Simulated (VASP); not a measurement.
# HfPRu (P-62m) in VASP: further runs, part 2 of 2

VASP 6.6.1. Earlier steps stand in the parts before.

**3. Single point, PBEsol (14.21 Å³/atom)**

This run uses another cell than the first one, of 14.21 Å³/atom.

The input, INCAR:

```
PREC = Accurate ; ENCUT = 520
EDIFF = 1E-6 ; ISMEAR = 0
SIGMA = 0.1 ; LREAL = False
LASPH = True ; NELM = 60
ALGO = Normal ; ISIF = 2
LWAVE = False ; LCHARG = False
GGA = PS ; NBANDS = 54
```

The input, KPOINTS:

```
regular mesh
0
Gamma
  6 6 10
```

The input, POSCAR:

```
HfPRu
1.0
    6.3071916683      0.0000000000      0.0000000000
   -3.1535958341      5.4621882113      0.0000000000
    0.0000000000      0.0000000000      3.7114317494
Hf P Ru
3 3 3
Direct
    0.0000000000      0.5836217551      0.5000000000
    0.4163782449      0.4163782449      0.5000000000
    0.5836217551      0.0000000000      0.5000000000
    0.6666666667      0.3333333333      0.0000000000
    0.3333333333      0.6666666667      0.0000000000
    0.0000000000      0.0000000000      0.5000000000
    0.2458134575      0.0000000000      0.0000000000
    0.7541865425      0.7541865425      0.0000000000
    0.0000000000      0.2458134575      0.0000000000
```

Potentials or basis: VASP PAW PBE potentials, release 64 (Hf_pv, P, Ru_pv).

Launch:

```bash
> cat potpaw_PBE.64/Hf_pv/POTCAR potpaw_PBE.64/P/POTCAR potpaw_PBE.64/Ru_pv/POTCAR > POTCAR
> mpirun -np 1 vasp_std > vasp.out
```

OUTCAR:

```text
PREC = Accurate
   ENCUT = 520
   EDIFF = 1E-6
   ISMEAR = 0
   LREAL = False
   LASPH = True
   NELM = 60
   ISIF = 2
   GGA = PS

 ion  position               nearest neighbor table
   1  0.000  0.584  0.500-   6 2.63   5 2.65   5 2.65   4 2.65   4 2.65   9 2.83   9 2.83   8 2.94
                             8 2.94   7 2.94   7 2.94   2 3.28   2 3.28   3 3.28   3 3.28
   2  0.416  0.416  0.500-   6 2.63   5 2.65   5 2.65   4 2.65   4 2.65   8 2.83   8 2.83   7 2.94
                             7 2.94   9 2.94   9 2.94   3 3.28   1 3.28   3 3.28   1 3.28
   3  0.584  0.000  0.500-   6 2.63   4 2.65   4 2.65   5 2.65   5 2.65   7 2.83   7 2.83   8 2.94
                             8 2.94   9 2.94   9 2.94   2 3.28   2 3.28   1 3.28   1 3.28
   4  0.667  0.333  0.000-   9 2.43   7 2.43   8 2.43   3 2.65   3 2.65   1 2.65   1 2.65   2 2.65
                             2 2.65
   5  0.333  0.667  0.000-   7 2.43   9 2.43   8 2.43   1 2.65   1 2.65   3 2.65   3 2.65   2 2.65
                             2 2.65
   6  0.000  0.000  0.500-   9 2.42   9 2.42   7 2.42   7 2.42   8 2.42   8 2.42   1 2.63   3 2.63
                             2 2.63
   7  0.246  0.000  0.000-   6 2.42   6 2.42   5 2.43   4 2.43   9 2.69   8 2.69   3 2.83   3 2.83
                             2 2.94   2 2.94   1 2.94   1 2.94
   8  0.754  0.754  0.000-   6 2.42   6 2.42   4 2.43   5 2.43   9 2.69   7 2.69   2 2.83   2 2.83
                             3 2.94   3 2.94   1 2.94   1 2.94
   9  0.000  0.246  0.000-   6 2.42   6 2.42   4 2.43   5 2.43   7 2.69   8 2.69   1 2.83   1 2.83
                             2 2.94   2 2.94   3 2.94   3 2.94

  LATTYP: Found a hexagonal cell.
 ALAT       =     6.3071916683
 C/A-ratio  =     0.5884444210

  Lattice vectors:

 A1 = (   6.3071916683,   0.0000000000,   0.0000000000)
 A2 = (  -3.1535958341,   5.4621882113,   0.0000000000)
 A3 = (   0.0000000000,   0.0000000000,   3.7114317494)

Analysis of symmetry for initial positions (statically):
=====================================================================
 Subroutine PRICEL returns:
 Original cell was already a primitive cell.

 Routine SETGRP: Setting up the symmetry group for a
 hexagonal supercell.

 Subroutine GETGRP returns: Found 12 space group operations
 (whereof 12 operations were pure point group operations)
 out of a pool of 24 trial point group operations.

The static configuration has the point symmetry D_3h.

Analysis of symmetry for dynamics (positions and initial velocities):
=====================================================================
 Subroutine PRICEL returns:
 Original cell was already a primitive cell.

 Routine SETGRP: Setting up the symmetry group for a
 hexagonal supercell.

 Subroutine GETGRP returns: Found 12 space group operations
 (whereof 12 operations were pure point group operations)
 out of a pool of 24 trial point group operations.

The dynamic configuration has the point symmetry D_3h.

 Subroutine INISYM returns: Found 12 space group operations
 (whereof 12 operations are pure point group operations),
 and found     1 'primitive' translations

----------------------------------------------------------------------------------------

                                     Primitive cell

  volume of cell :     127.8628

  direct lattice vectors                    reciprocal lattice vectors
     6.307191668  0.000000000  0.000000000     0.158549169  0.091538406  0.000000000
[... 84 lines left out ...]
   total plane-waves  NPLWV =  64512
   dimension x,y,z NGX =    48 NGY =   48 NGZ =   28
   dimension x,y,z NGXF=    96 NGYF=   96 NGZF=   56
   ions per type =               3   3   3
   NGX,Y,Z   is equivalent  to a cutoff of  12.65, 12.65, 12.54 a.u.
   NGXF,Y,Z  is equivalent  to a cutoff of  25.30, 25.30, 25.08 a.u.
 SYSTEM =  unknown system
   PREC   = accura    normal or accurate (medium, high low for compatibility)
   ISTART =      0    job   : 0-new  1-cont  2-samecut
   ICHARG =      2    charge: 1-file 2-atom 10-const
   ISPIN  =      1    spin polarized calculation?
   LNONCOLLINEAR =      F non collinear calculations
   LSORBIT =      F    spin-orbit coupling
   LASPH  =      T    aspherical Exc in radial PAW
   ENCUT  =  520.0 eV  38.22 Ry    6.18 a.u.  11.73 11.73  6.90*2*pi/ulx,y,z
   NELM   =     60;   NELMIN=  2; NELMDL= -5     # of ELM steps
   EDIFF  = 0.1E-05   stopping-criterion for ELM
   LREAL  =      F    real-space projection
   EDIFFG = 0.1E-04   stopping-criterion for IOM
   NSW    =      0    number of steps for IOM
   IBRION =     -1    ionic relax: 0-MD 1-quasi-New 2-CG
   NFREE  =      0    steps in history (QN), initial steepest desc. (CG)
   ISIF   =      2    stress and relaxation
   ISYM   =      2    0-nonsym 1-usesym 2-fastsym
   POTIM  = 0.5000    time-step for ionic-motion
   TEBEG  =    0.0;   TEEND  =   0.0 temperature during run
   PSTRESS=    0.0 pullay stress
   NELECT =      87.0000    total number of electrons
   NUPDOWN=      -1.0000    fix difference up-down
   EMIN   =  10.00;   EMAX   =-10.00  energy-range for DOS
   EFERMI =   0.00;   METHOD = LEGACY
   ISMEAR =     0;   SIGMA  =   0.10  broadening in eV -4-tet -1-fermi 0-gaus
   EFERMI_NEDOS =   21; number of points for ismear=-14 and -15
   IALGO  =     38    algorithm
   IMIX   =      4    mixing-type and parameters
     AMIX     =   0.40;   BMIX     =  1.00
     AMIX_MAG =   1.60;   BMIX_MAG =  1.00
  volume/ion in A,a.u.               =      14.21        95.87
  Fermi-wavevector in a.u.,A,eV,Ry     =   1.439903  2.721022 28.209234  2.073320
  Thomas-Fermi vector in A             =   2.558707
   LORBIT       =      0    0 simple, 1 ext, 2 COOP (PROOUT), +10 PAW based schemes
   GGA     = PS    functional components
   LHFCALC =     F    Hartree Fock is set to
   AEXX    =    0.0000 exact exchange contribution
   IVDW    =     0    specifies the selected vdW correction
   LEPSILON=     F    determine dielectric tensor
   LRPA    =     F    only Hartree local field effects (RPA)
 non-spin polarized calculation
 Gauss-broadening in eV      SIGMA  =   0.10
  energy-cutoff  :      520.00
  volume of cell :      127.86
 maximum number of plane-waves:      3486
 NGX is ok and might be reduce to    48
   NGX = 23   NGY = 23   NGZ = 13

 number of electron      86.9999990 magnetization

 Free energy of the ion-electron system (eV)
  ---------------------------------------------------
  ext. energy  EPLUGINS =         0.00000000
  ---------------------------------------------------
  free energy    TOTEN  =       -89.59538275 eV

  energy without entropy =      -89.56163534  energy(sigma->0) =      -89.57850904

 E-fermi :  10.4581     XC(G=0): -13.0627

 val. band max:       10.4417366324   @ k =   0.0000   0.0000   0.1000
 cond. band min:      10.4610044519   @ k =   0.5000  -0.0000   0.3000
 fundamental gap:      0.0192678195
 Fermi energy:        10.4581382255

 k-point     1 :       0.0000    0.0000    0.0000
  band No.  band energies     occupation
      1     -32.7127      2.00000
      2     -32.4494      2.00000
      3     -32.4494      2.00000
      4     -32.2544      2.00000
      5     -32.2544      2.00000
      6     -32.2060      2.00000
[... 1357 lines left out ...]
     53      13.9960      0.00000
     54      14.5616      0.00000

 [... further k-points ...]

------------------------ aborting loop because EDIFF is reached ----------------------------------------

  FORCE on cell =-STRESS in cart. coord.  units (eV):
  Direction    XX          YY          ZZ          XY          YZ          ZX
  --------------------------------------------------------------------------------------
  -------------------------------------------------------------------------------------
  Total        5.8387137      5.8387137      5.7390002      0.0000000      0.0000000     -0.0000000
  in kB       73.1616673     73.1616673     71.9122130      0.0000000      0.0000000     -0.0000000
  external PRESSURE =      72.7451825 kB  Pullay stress =       0.0000000 kB

 VOLUME and BASIS-vectors are now :
 -----------------------------------------------------------------------------
  energy-cutoff  :      520.00
  volume of cell :      127.86
      direct lattice vectors                 reciprocal lattice vectors
     6.307191668  0.000000000  0.000000000     0.158549169  0.091538406  0.000000000
    -3.153595834  5.462188211  0.000000000     0.000000000  0.183076811  0.000000000
     0.000000000  0.000000000  3.711431749     0.000000000  0.000000000  0.269437799

 POSITION                                       TOTAL-FORCE (eV/Angst)
 -----------------------------------------------------------------------------------
     -1.84051      3.18785      1.85572         0.002648     -0.004586     -0.000000
      1.31309      2.27434      1.85572         0.002648      0.004586     -0.000000
      3.68101      0.00000      1.85572        -0.005296     -0.000000      0.000000
      3.15360      1.82073      0.00000         0.000000     -0.000000     -0.000000
     -0.00000      3.64146      0.00000         0.000000     -0.000000     -0.000000
      0.00000      0.00000      1.85572         0.000000     -0.000000     -0.000000
      1.55039      0.00000      0.00000         0.040706     -0.000000      0.000000
      2.37840      4.11951      0.00000        -0.020353     -0.035253     -0.000000
     -0.77520      1.34268      0.00000        -0.020353      0.035253     -0.000000
 -----------------------------------------------------------------------------------
    total drift:                                0.000001      0.000001      0.000000

  FREE ENERGIE OF THE ION-ELECTRON SYSTEM (eV)
  ---------------------------------------------------
  free  energy   TOTEN  =       -89.5953827465 eV

  energy  without entropy=      -89.5616353351  energy(sigma->0) =      -89.57850904
```

Wall time 8.1 min (1 thread of Intel Xeon 8259CL, shared host); peak memory 0.4 GiB.

Results:

- Free energy: -89.5954 eV
- Pressure: 7.3 GPa
- Largest force: 0.041 eV/Å
- Band gap on the k mesh: zero (an odd number of electrons rules out a gap without spin polarisation)

Forces in eV/Å, atoms in the order of the input:
```
Hf   0.003 -0.005  0.000
Hf   0.003  0.005  0.000
Hf  -0.005  0.000  0.000
P    0.000  0.000  0.000
P    0.000  0.000  0.000
P    0.000  0.000  0.000
Ru   0.041  0.000  0.000
Ru  -0.020 -0.035  0.000
Ru  -0.020  0.035  0.000
```

Caveat: the cell stands under pressure; the PAW data sets were made with another functional, which shifts forces and pressure a little; spin-orbit coupling is left out, which moves the levels of the heavy elements.
